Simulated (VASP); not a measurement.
# FeCuNi (P3m1) in VASP: equation of state

How stiff is FeCuNi in PBE, and what volume does it want? The cell is scaled to several volumes.

All numbers are computed with VASP 6.6.1; they aren't measurements. Logs are shortened: lines on timing, memory, paths and dates and some standing lists are left out, and cuts for length are marked.

### 1 Starting point

It takes space group P3m1 (No. 156, trigonal). The conventional cell has a = 2.473 Å, b = 2.473 Å, c = 6.176 Å, α = 90.00°, β = 90.00°, γ = 120.00°. Cu (site symmetry 3m) has 6 Cu at 2.47 Å and 3 Ni at 2.55 Å and 3 Fe at 2.55 Å as nearest neighbours. Ni (site symmetry 3m) has 3 Fe at 2.41 Å and 6 Ni at 2.47 Å and 3 Cu at 2.55 Å as nearest neighbours. Fe (site symmetry 3m) has 3 Ni at 2.41 Å and 6 Fe at 2.47 Å and 3 Cu at 2.55 Å as nearest neighbours.

The cell comes from a database or a generator and needn't be the stable form of this composition.

### 2 Equation of state, PBE, collinear spin, ferromagnetic start, 10.25 Å³/atom (volume scaled by 0.94)

Input file INCAR:

```
PREC = Accurate
ENCUT = 520
EDIFF = 1E-7
ISMEAR = -1
SIGMA = 0.05
LREAL = False
LASPH = True
NELM = 150
ALGO = Normal
ISIF = 2
LWAVE = False
LCHARG = False
ISPIN = 2
MAGMOM = 0.6 1 3
LORBIT = 11
LMAXMIX = 4
GGA = PE
NBANDS = 26
```

Input file KPOINTS:

```
regular mesh
0
Gamma
  12 12 5
```

Input file POSCAR:

```
FeCuNi
1.0
    2.4224362824      0.0000000000      0.0000000000
   -1.2112181412      2.0978913597      0.0000000000
    0.0000000000      0.0000000000      6.0495496055
Cu Ni Fe
1 1 1
Direct
    0.3333333333      0.6666666667      0.9998590000
    0.6666666667      0.3333333333      0.6577650000
    0.0000000000      0.0000000000      0.3423760000
```

Potentials or basis: VASP PAW PBE potentials, release 64 (Cu, Ni, Fe).

The run is started by

```
$ cat potpaw_PBE.64/Cu/POTCAR potpaw_PBE.64/Ni/POTCAR potpaw_PBE.64/Fe/POTCAR > POTCAR
$ mpirun -np 1 vasp_std > vasp.out
```

OUTCAR:

```text
PREC = Accurate
   ENCUT = 520
   EDIFF = 1E-7
   ISMEAR = -1
   LREAL = False
   LASPH = True
   NELM = 150
   ISIF = 2
   ISPIN = 2
   LORBIT = 11
   GGA = PE

 Found     81 irreducible k-points:

 Following reciprocal coordinates:
            Coordinates               Weight
  0.000000  0.000000  0.000000      1.000000
  0.083333  0.000000  0.000000      6.000000
  0.166667  0.000000  0.000000      6.000000
  0.250000  0.000000  0.000000      6.000000
  0.333333  0.000000  0.000000      6.000000
  0.416667  0.000000  0.000000      6.000000
   k-points           NKPTS =     81   k-points in BZ     NKDIM =     81   number of bands    NBANDS=     26
   number of dos      NEDOS =    301   number of ions     NIONS =      3
   total plane-waves  NPLWV =  15552
   dimension x,y,z NGX =    18 NGY =   18 NGZ =   48
   dimension x,y,z NGXF=    36 NGYF=   36 NGZF=   96
   ions per type =               1   1   1
   NGX,Y,Z   is equivalent  to a cutoff of  12.35, 12.35, 13.19 a.u.
   NGXF,Y,Z  is equivalent  to a cutoff of  24.71, 24.71, 26.38 a.u.
 SYSTEM =  unknown system
   PREC   = accura    normal or accurate (medium, high low for compatibility)
   ISTART =      0    job   : 0-new  1-cont  2-samecut
   ICHARG =      2    charge: 1-file 2-atom 10-const
   ISPIN  =      2    spin polarized calculation?
   LNONCOLLINEAR =      F non collinear calculations
   LSORBIT =      F    spin-orbit coupling
   LASPH  =      T    aspherical Exc in radial PAW
   ENCUT  =  520.0 eV  38.22 Ry    6.18 a.u.   4.50  4.50 11.25*2*pi/ulx,y,z
   NELM   =    150;   NELMIN=  2; NELMDL= -5     # of ELM steps
   EDIFF  = 0.1E-06   stopping-criterion for ELM
   LREAL  =      F    real-space projection
   EDIFFG = 0.1E-05   stopping-criterion for IOM
   NSW    =      0    number of steps for IOM
   IBRION =     -1    ionic relax: 0-MD 1-quasi-New 2-CG
   NFREE  =      0    steps in history (QN), initial steepest desc. (CG)
   ISIF   =      2    stress and relaxation
   ISYM   =      2    0-nonsym 1-usesym 2-fastsym
   POTIM  = 0.5000    time-step for ionic-motion
   TEBEG  =    0.0;   TEEND  =   0.0 temperature during run
   PSTRESS=    0.0 pullay stress
   NELECT =      29.0000    total number of electrons
   NUPDOWN=      -1.0000    fix difference up-down
   EMIN   =  10.00;   EMAX   =-10.00  energy-range for DOS
   EFERMI =   0.00;   METHOD = LEGACY
   ISMEAR =    -1;   SIGMA  =   0.05  broadening in eV -4-tet -1-fermi 0-gaus
   EFERMI_NEDOS =   21; number of points for ismear=-14 and -15
   IALGO  =     38    algorithm
   IMIX   =      4    mixing-type and parameters
     AMIX     =   0.40;   BMIX     =  1.00
     AMIX_MAG =   1.60;   BMIX_MAG =  1.00
  volume/ion in A,a.u.               =      10.25        69.16
  Fermi-wavevector in a.u.,A,eV,Ry     =   1.605541  3.034032 35.072574  2.577761
  Thomas-Fermi vector in A             =   2.701871
   LORBIT       =     11    0 simple, 1 ext, 2 COOP (PROOUT), +10 PAW based schemes
   GGA     = PE    functional components
   LHFCALC =     F    Hartree Fock is set to
   AEXX    =    0.0000 exact exchange contribution
   IVDW    =     0    specifies the selected vdW correction
   LEPSILON=     F    determine dielectric tensor
   LRPA    =     F    only Hartree local field effects (RPA)
 spin polarized calculation
  energy-cutoff  :      520.00
  volume of cell :       30.74
 maximum number of plane-waves:       857
 NGX is ok and might be reduce to    18
   NGX =  9   NGY =  9   NGZ = 23

 number of electron      29.0000006 magnetization       2.7823124

 Free energy of the ion-electron system (eV)
  ---------------------------------------------------
  ext. energy  EPLUGINS =         0.00000000
  ---------------------------------------------------
  free energy    TOTEN  =       -17.02067663 eV

  energy without entropy =      -17.00072402  energy(sigma->0) =      -17.01070032

 E-fermi :   8.9664     XC(G=0): -13.6234

 val. band max:        8.9650527498   @ k =   0.4167   0.0000   0.2000
 cond. band min:       8.9676977608   @ k =   0.1667   0.1667   0.2000
 fundamental gap:      0.0026450111
 Fermi energy:         8.9663500544

 spin component 1

 k-point     1 :       0.0000    0.0000    0.0000
  band No.  band energies     occupation
      1      -0.8081      1.00000
      2       2.4780      1.00000
      3       2.8423      1.00000
      4       5.5420      1.00000
      5       5.6510      1.00000
      6       5.6510      1.00000
[... 18 lines left out ...]
     25      34.8021      0.00000
     26      35.2797      0.00000
[... 122 lines left out ...]
      4       4.2518      1.00000
      5       5.0864      1.00000
      6       5.5606      1.00000
[... 18 lines left out ...]
     25      29.0718      0.00000
     26      29.7232      0.00000

 [... further k-points ...]

 spin component 2

 k-point     1 :       0.0000    0.0000    0.0000
  band No.  band energies     occupation
      1      -0.7457      1.00000
      2       2.5500      1.00000
      3       3.2197      1.00000
      4       5.6570      1.00000
      5       5.7295      1.00000
      6       5.7295      1.00000
[... 18 lines left out ...]
     25      34.9219      0.00000
     26      35.5226      0.00000
[... 122 lines left out ...]
      4       4.9697      1.00000
      5       5.5784      1.00000
      6       6.1644      1.00000
[... 18 lines left out ...]
     25      29.1872      0.00000
     26      29.9954      0.00000

 [... further k-points ...]

------------------------ aborting loop because EDIFF is reached ----------------------------------------

  FORCE on cell =-STRESS in cart. coord.  units (eV):
  Direction    XX          YY          ZZ          XY          YZ          ZX
  --------------------------------------------------------------------------------------
  -------------------------------------------------------------------------------------
  Total        5.0047625      5.0047625      4.7738551      0.0000000      0.0000000      0.0000000
  in kB      260.8168585    260.8168585    248.7834113      0.0000000      0.0000000      0.0000000
  external PRESSURE =     256.8057094 kB  Pullay stress =       0.0000000 kB

 VOLUME and BASIS-vectors are now :
 -----------------------------------------------------------------------------
  energy-cutoff  :      520.00
  volume of cell :       30.74
      direct lattice vectors                 reciprocal lattice vectors
     2.422436282  0.000000000  0.000000000     0.412807555  0.238334553  0.000000000
    -1.211218141  2.097891360  0.000000000     0.000000000  0.476669107  0.000000000
     0.000000000  0.000000000  6.049549606     0.000000000  0.000000000  0.165301562

 POSITION                                       TOTAL-FORCE (eV/Angst)
 -----------------------------------------------------------------------------------
     -0.00000      1.39859      6.04870         0.000000      0.000000     -0.197434
      1.21122      0.69930      3.97918        -0.000000     -0.000000      0.738440
      0.00000      0.00000      2.07122         0.000000      0.000000     -0.541007
 -----------------------------------------------------------------------------------
    total drift:                               -0.000000     -0.000000     -0.000079

  FREE ENERGIE OF THE ION-ELECTRON SYSTEM (eV)
  ---------------------------------------------------
  free  energy   TOTEN  =       -17.0206766274 eV

  energy  without entropy=      -17.0007240204  energy(sigma->0) =      -17.01070032

 total charge

# of ion       s       p       d       tot
------------------------------------------
    1        0.503   0.499   9.173  10.175
    2        0.545   0.587   8.382   9.514
    3        0.527   0.602   6.335   7.464
--------------------------------------------------
tot          1.575   1.687  23.890  27.152

 magnetization (x)

# of ion       s       p       d       tot
------------------------------------------
    1       -0.010  -0.017   0.073   0.046
    2       -0.013  -0.022   0.619   0.584
    3       -0.002  -0.011   2.145   2.131
--------------------------------------------------
tot         -0.025  -0.050   2.836   2.761
```

OSZICAR:

```text
N       E                     dE             d eps       ncg     rms          rms(c)
DAV:   1     0.183141991900E+03    0.18314E+03   -0.12455E+04  8896   0.175E+03
DAV:   2    -0.777643137553E+01   -0.19092E+03   -0.17648E+03  8438   0.296E+02
DAV:   3    -0.199219504321E+02   -0.12146E+02   -0.11387E+02  9262   0.964E+01
[... 12 lines left out ...]
DAV:  16    -0.170206790581E+02   -0.72844E-05   -0.14733E-04 12580   0.273E-01    0.295E-02
DAV:  17    -0.170206765864E+02    0.24718E-05   -0.14912E-05 13248   0.602E-02    0.200E-02
DAV:  18    -0.170206767129E+02   -0.12652E-06   -0.40042E-06 12564   0.437E-02    0.666E-03
DAV:  19    -0.170206766077E+02    0.10512E-06   -0.36876E-07  7566   0.158E-02    0.395E-03
DAV:  20    -0.170206766274E+02   -0.19664E-07   -0.25756E-07  5430   0.952E-03
   1 F= -.17020677E+02 E0= -.17010700E+02  d E =-.199526E-01  mag=     2.7824
```

Run time: 2 min. Hardware: 1 thread of Intel Xeon Platinum 8488C (Sapphire Rapids), shared host; peak memory 0.23 GiB.

What came out:

- Free energy: -17.0207 eV
- Pressure: 25.7 GPa
- Largest force: 0.738 eV/Å
- Band gap on the k mesh: none (metal or under the smearing width)
- Net moment: 2.78 μB per cell
- Site moments: Cu +0.05; Ni +0.58; Fe +2.13 μB
- Valence electrons inside the program's atomic spheres: Cu 10.18; Ni 9.51; Fe 7.46

### 3 Equation of state, PBE, collinear spin, ferromagnetic start, 10.47 Å³/atom (volume scaled by 0.96)

Input file INCAR:

```
ALGO = Normal ; EDIFF = 1E-7
ENCUT = 520 ; GGA = PE
ISIF = 2 ; ISMEAR = -1
ISPIN = 2 ; LASPH = T
LCHARG = F ; LMAXMIX = 4
LORBIT = 11 ; LREAL = F
LWAVE = F ; MAGMOM = 0.6 1 3
NBANDS = 26 ; NELM = 120
PREC = Accurate ; SIGMA = 0.05
```

Input file KPOINTS:

```
k-points
0
Gamma
  12 12 5
```

Input file POSCAR:

```
FeCuNi
1.0
    2.4394962549      0.0000000000      0.0000000000
   -1.2197481275      2.1126657292      0.0000000000
    0.0000000000      0.0000000000      6.0921534712
Cu Ni Fe
1 1 1
Direct
    0.3333333333      0.6666666667      0.9998590000
    0.6666666667      0.3333333333      0.6577650000
    0.0000000000      0.0000000000      0.3423760000
```

Potentials or basis: VASP PAW PBE potentials, release 64 (Cu, Ni, Fe).

The run is started by

```
$ cat potpaw_PBE.64/Cu/POTCAR potpaw_PBE.64/Ni/POTCAR potpaw_PBE.64/Fe/POTCAR > POTCAR
$ mpirun -np 1 vasp_std > vasp.out
```

Run time: 2 min. Hardware: 1 thread of Intel Xeon Platinum 8488C (Sapphire Rapids), shared host; peak memory 0.24 GiB.

The run converged. Its results:

- Free energy: -17.1146 eV
- Pressure: 20.4 GPa
- Largest force: 0.661 eV/Å
- Band gap on the k mesh: none (metal or under the smearing width)
- Net moment: 2.87 μB per cell
- Site moments: Cu +0.04; Ni +0.59; Fe +2.22 μB
- Valence electrons inside the program's atomic spheres: Cu 10.14; Ni 9.47; Fe 7.41

### 4 Equation of state, PBE, collinear spin, ferromagnetic start, 10.68 Å³/atom (volume scaled by 0.98)

Input file INCAR:

```
  PREC = Accurate
  ENCUT = 520
  EDIFF = 1E-7
  ISMEAR = -1
  SIGMA = 0.05
  LREAL = False
  LASPH = True
  NELM = 100
  ALGO = Normal
  ISIF = 2
  LWAVE = False
  LCHARG = False
  ISPIN = 2
  MAGMOM = 0.6 1 3
  LORBIT = 11
  LMAXMIX = 4
  GGA = PE
  NBANDS = 26
```

Input file KPOINTS:

```
regular mesh
0
Gamma
  12 12 5
```

Input file POSCAR:

```
FeCuNi
1.0
    2.4563208987      0.0000000000      0.0000000000
   -1.2281604494      2.1272362982      0.0000000000
    0.0000000000      0.0000000000      6.1341696505
Cu Ni Fe
1 1 1
Direct
    0.3333333333      0.6666666667      0.9998590000
    0.6666666667      0.3333333333      0.6577650000
    0.0000000000      0.0000000000      0.3423760000
```

The run is started by

```
$ cat potpaw_PBE.64/Cu/POTCAR potpaw_PBE.64/Ni/POTCAR potpaw_PBE.64/Fe/POTCAR > POTCAR
$ mpirun -np 1 vasp_std > vasp.out
```

It took 2 min on 1 thread of Intel Xeon Platinum 8488C (Sapphire Rapids), shared host; peak memory 0.24 GiB.

Results (log left out):

```yaml
Free_energy: -17.1879 eV
Pressure: 15.6 GPa
Largest_force: 0.591 eV/Å
Band_gap_on_the_k_mesh: none (metal or under the smearing width)
Net_moment: 2.96 μB per cell
Site_moments: Cu +0.04; Ni +0.59; Fe +2.31 μB
Valence_electrons_inside_the_program's_atomic_spheres: Cu 10.12; Ni 9.43; Fe 7.36
```

### 5 Equation of state, PBE, collinear spin, ferromagnetic start, 11.12 Å³/atom (volume scaled by 1.02)

Input file INCAR:

```
PREC = Accurate ; ENCUT = 520
EDIFF = 1E-7 ; ISMEAR = -1
SIGMA = 0.05 ; LREAL = F
LASPH = T ; NELM = 120
ALGO = Normal ; ISIF = 2
LWAVE = F ; LCHARG = F
ISPIN = 2 ; MAGMOM = 0.6 1 3
LORBIT = 11 ; LMAXMIX = 4
GGA = PE ; NBANDS = 26
```

KPOINTS is that of step 4.

Input file POSCAR:

```
FeCuNi
1.0
    2.4892955838      0.0000000000      0.0000000000
   -1.2446477919      2.1557932131      0.0000000000
    0.0000000000      0.0000000000      6.2165173244
Cu Ni Fe
1 1 1
Direct
    0.3333333333      0.6666666667      0.9998590000
    0.6666666667      0.3333333333      0.6577650000
    0.0000000000      0.0000000000      0.3423760000
```

The run is started by

```
$ cat potpaw_PBE.64/Cu/POTCAR potpaw_PBE.64/Ni/POTCAR potpaw_PBE.64/Fe/POTCAR > POTCAR
$ mpirun -np 1 vasp_std > vasp.out
```

Wall time 2 min (1 thread of Intel Xeon Platinum 8488C (Sapphire Rapids), shared host); peak memory 0.25 GiB.

The run converged. Its results:

```yaml
Free_energy: -17.2803 eV
Pressure: 7.2 GPa
Largest_force: 0.465 eV/Å
Band_gap_on_the_k_mesh: none (metal or under the smearing width)
Net_moment: 3.08 μB per cell
Site_moments: Cu +0.04; Ni +0.60; Fe +2.43 μB
Valence_electrons_inside_the_program's_atomic_spheres: Cu 10.06; Ni 9.36; Fe 7.27
```

### 6 Equation of state, PBE, collinear spin, ferromagnetic start, 11.34 Å³/atom (volume scaled by 1.04)

Input file INCAR:

```
ALGO = Normal
EDIFF = 1E-7
ENCUT = 520
GGA = PE
ISIF = 2
ISMEAR = -1
ISPIN = 2
LASPH = T
LCHARG = F
LMAXMIX = 4
LORBIT = 11
LREAL = F
LWAVE = F
MAGMOM = 0.6 1 3
NBANDS = 26
NELM = 100
PREC = Accurate
SIGMA = 0.05
```

Input file KPOINTS:

```
k-points
0
Gamma
  12 12 5
```

Input file POSCAR:

```
FeCuNi
1.0
    2.5054602937      0.0000000000      0.0000000000
   -1.2527301469      2.1697922626      0.0000000000
    0.0000000000      0.0000000000      6.2568854511
Cu Ni Fe
1 1 1
Direct
    0.3333333333      0.6666666667      0.9998590000
    0.6666666667      0.3333333333      0.6577650000
    0.0000000000      0.0000000000      0.3423760000
```

Potentials or basis: VASP PAW PBE potentials, release 64 (Cu, Ni, Fe).

The run is started by

```
$ cat potpaw_PBE.64/Cu/POTCAR potpaw_PBE.64/Ni/POTCAR potpaw_PBE.64/Fe/POTCAR > POTCAR
$ mpirun -np 1 vasp_std > vasp.out
```

Run time: 2 min. Hardware: 1 thread of Intel Xeon Platinum 8488C (Sapphire Rapids), shared host; peak memory 0.25 GiB.

It converged, with:

- Free energy: -17.3024 eV
- Pressure: 3.7 GPa
- Largest force: 0.406 eV/Å
- Band gap on the k mesh: none (metal or under the smearing width)
- Net moment: 3.12 μB per cell
- Site moments: Cu +0.03; Ni +0.61; Fe +2.48 μB
- Valence electrons inside the program's atomic spheres: Cu 10.04; Ni 9.32; Fe 7.23

### 7 Equation of state, PBE, collinear spin, ferromagnetic start, 11.56 Å³/atom (volume scaled by 1.06)

Input file INCAR:

```
SYSTEM = FeCuNi
PREC     = Accurate       ! precision mode
ENCUT    = 520            ! plane-wave cutoff, eV
EDIFF    = 1E-7           ! SCF threshold, eV
ISMEAR   = -1             ! smearing method
SIGMA    = 0.05           ! smearing width, eV
LREAL    = .False.        ! projectors in reciprocal space
LASPH    = .True.         ! aspherical terms in the spheres
NELM     = 120            ! most SCF steps
ALGO     = Normal         ! electronic algorithm
ISIF     = 2              ! what is computed and relaxed
LWAVE    = .False.        ! write WAVECAR
LCHARG   = .False.        ! write CHGCAR
ISPIN    = 2              ! spin polarisation
MAGMOM   = 0.6 1 3        ! initial moments
LORBIT   = 11             ! projections on sites
LMAXMIX  = 4              ! l up to which the mixer works
GGA      = PE             ! functional
NBANDS   = 26             ! bands
```

Input file KPOINTS:

```
Automatic mesh
0
Gamma
  12 12 5
  0 0 0
```

Input file POSCAR:

```
FeCuNi
1.0
    2.5214190698      0.0000000000      0.0000000000
   -1.2607095349      2.1836129681      0.0000000000
    0.0000000000      0.0000000000      6.2967392992
Cu Ni Fe
1 1 1
Direct
    0.3333333333      0.6666666667      0.9998590000
    0.6666666667      0.3333333333      0.6577650000
    0.0000000000      0.0000000000      0.3423760000
```

The run is started by

```
$ cat potpaw_PBE.64/Cu/POTCAR potpaw_PBE.64/Ni/POTCAR potpaw_PBE.64/Fe/POTCAR > POTCAR
$ mpirun -np 1 vasp_std > vasp.out
```

Wall time 2.1 min (1 thread of Intel Xeon Platinum 8488C (Sapphire Rapids), shared host); peak memory 0.25 GiB.

It converged, with:

- Free energy: -17.3105 eV
- Pressure: 0.4 GPa
- Largest force: 0.350 eV/Å
- Band gap on the k mesh: none (metal or under the smearing width)
- Net moment: 3.16 μB per cell
- Site moments: Cu +0.03; Ni +0.61; Fe +2.52 μB
- Valence electrons inside the program's atomic spheres: Cu 10.02; Ni 9.29; Fe 7.19

### 8 Equation of state, PBE, collinear spin, ferromagnetic start

Potentials or basis: VASP PAW PBE potentials, release 64 (Cu, Ni, Fe).

This step only gathers the single runs of the series.

What came out:

- Equilibrium volume: 11.58 Å³/atom (rough: see the caveat)
- Bulk modulus at fixed shape and positions: 165 GPa (rough)

Energy against volume, from the lowest point:
```tsv
volume (Å³/atom)	energy (meV/atom)
10.248	96.61
10.466	65.31
10.684	40.87
10.902	22.63
11.120	10.08
11.338	2.71
11.556	0.00
```

Caveat: the minimum lies near or beyond the end of the volumes run; the cell was scaled at fixed shape and fractional positions, which overstates the stiffness of a crystal with free parameters, most of all of layers and chains.
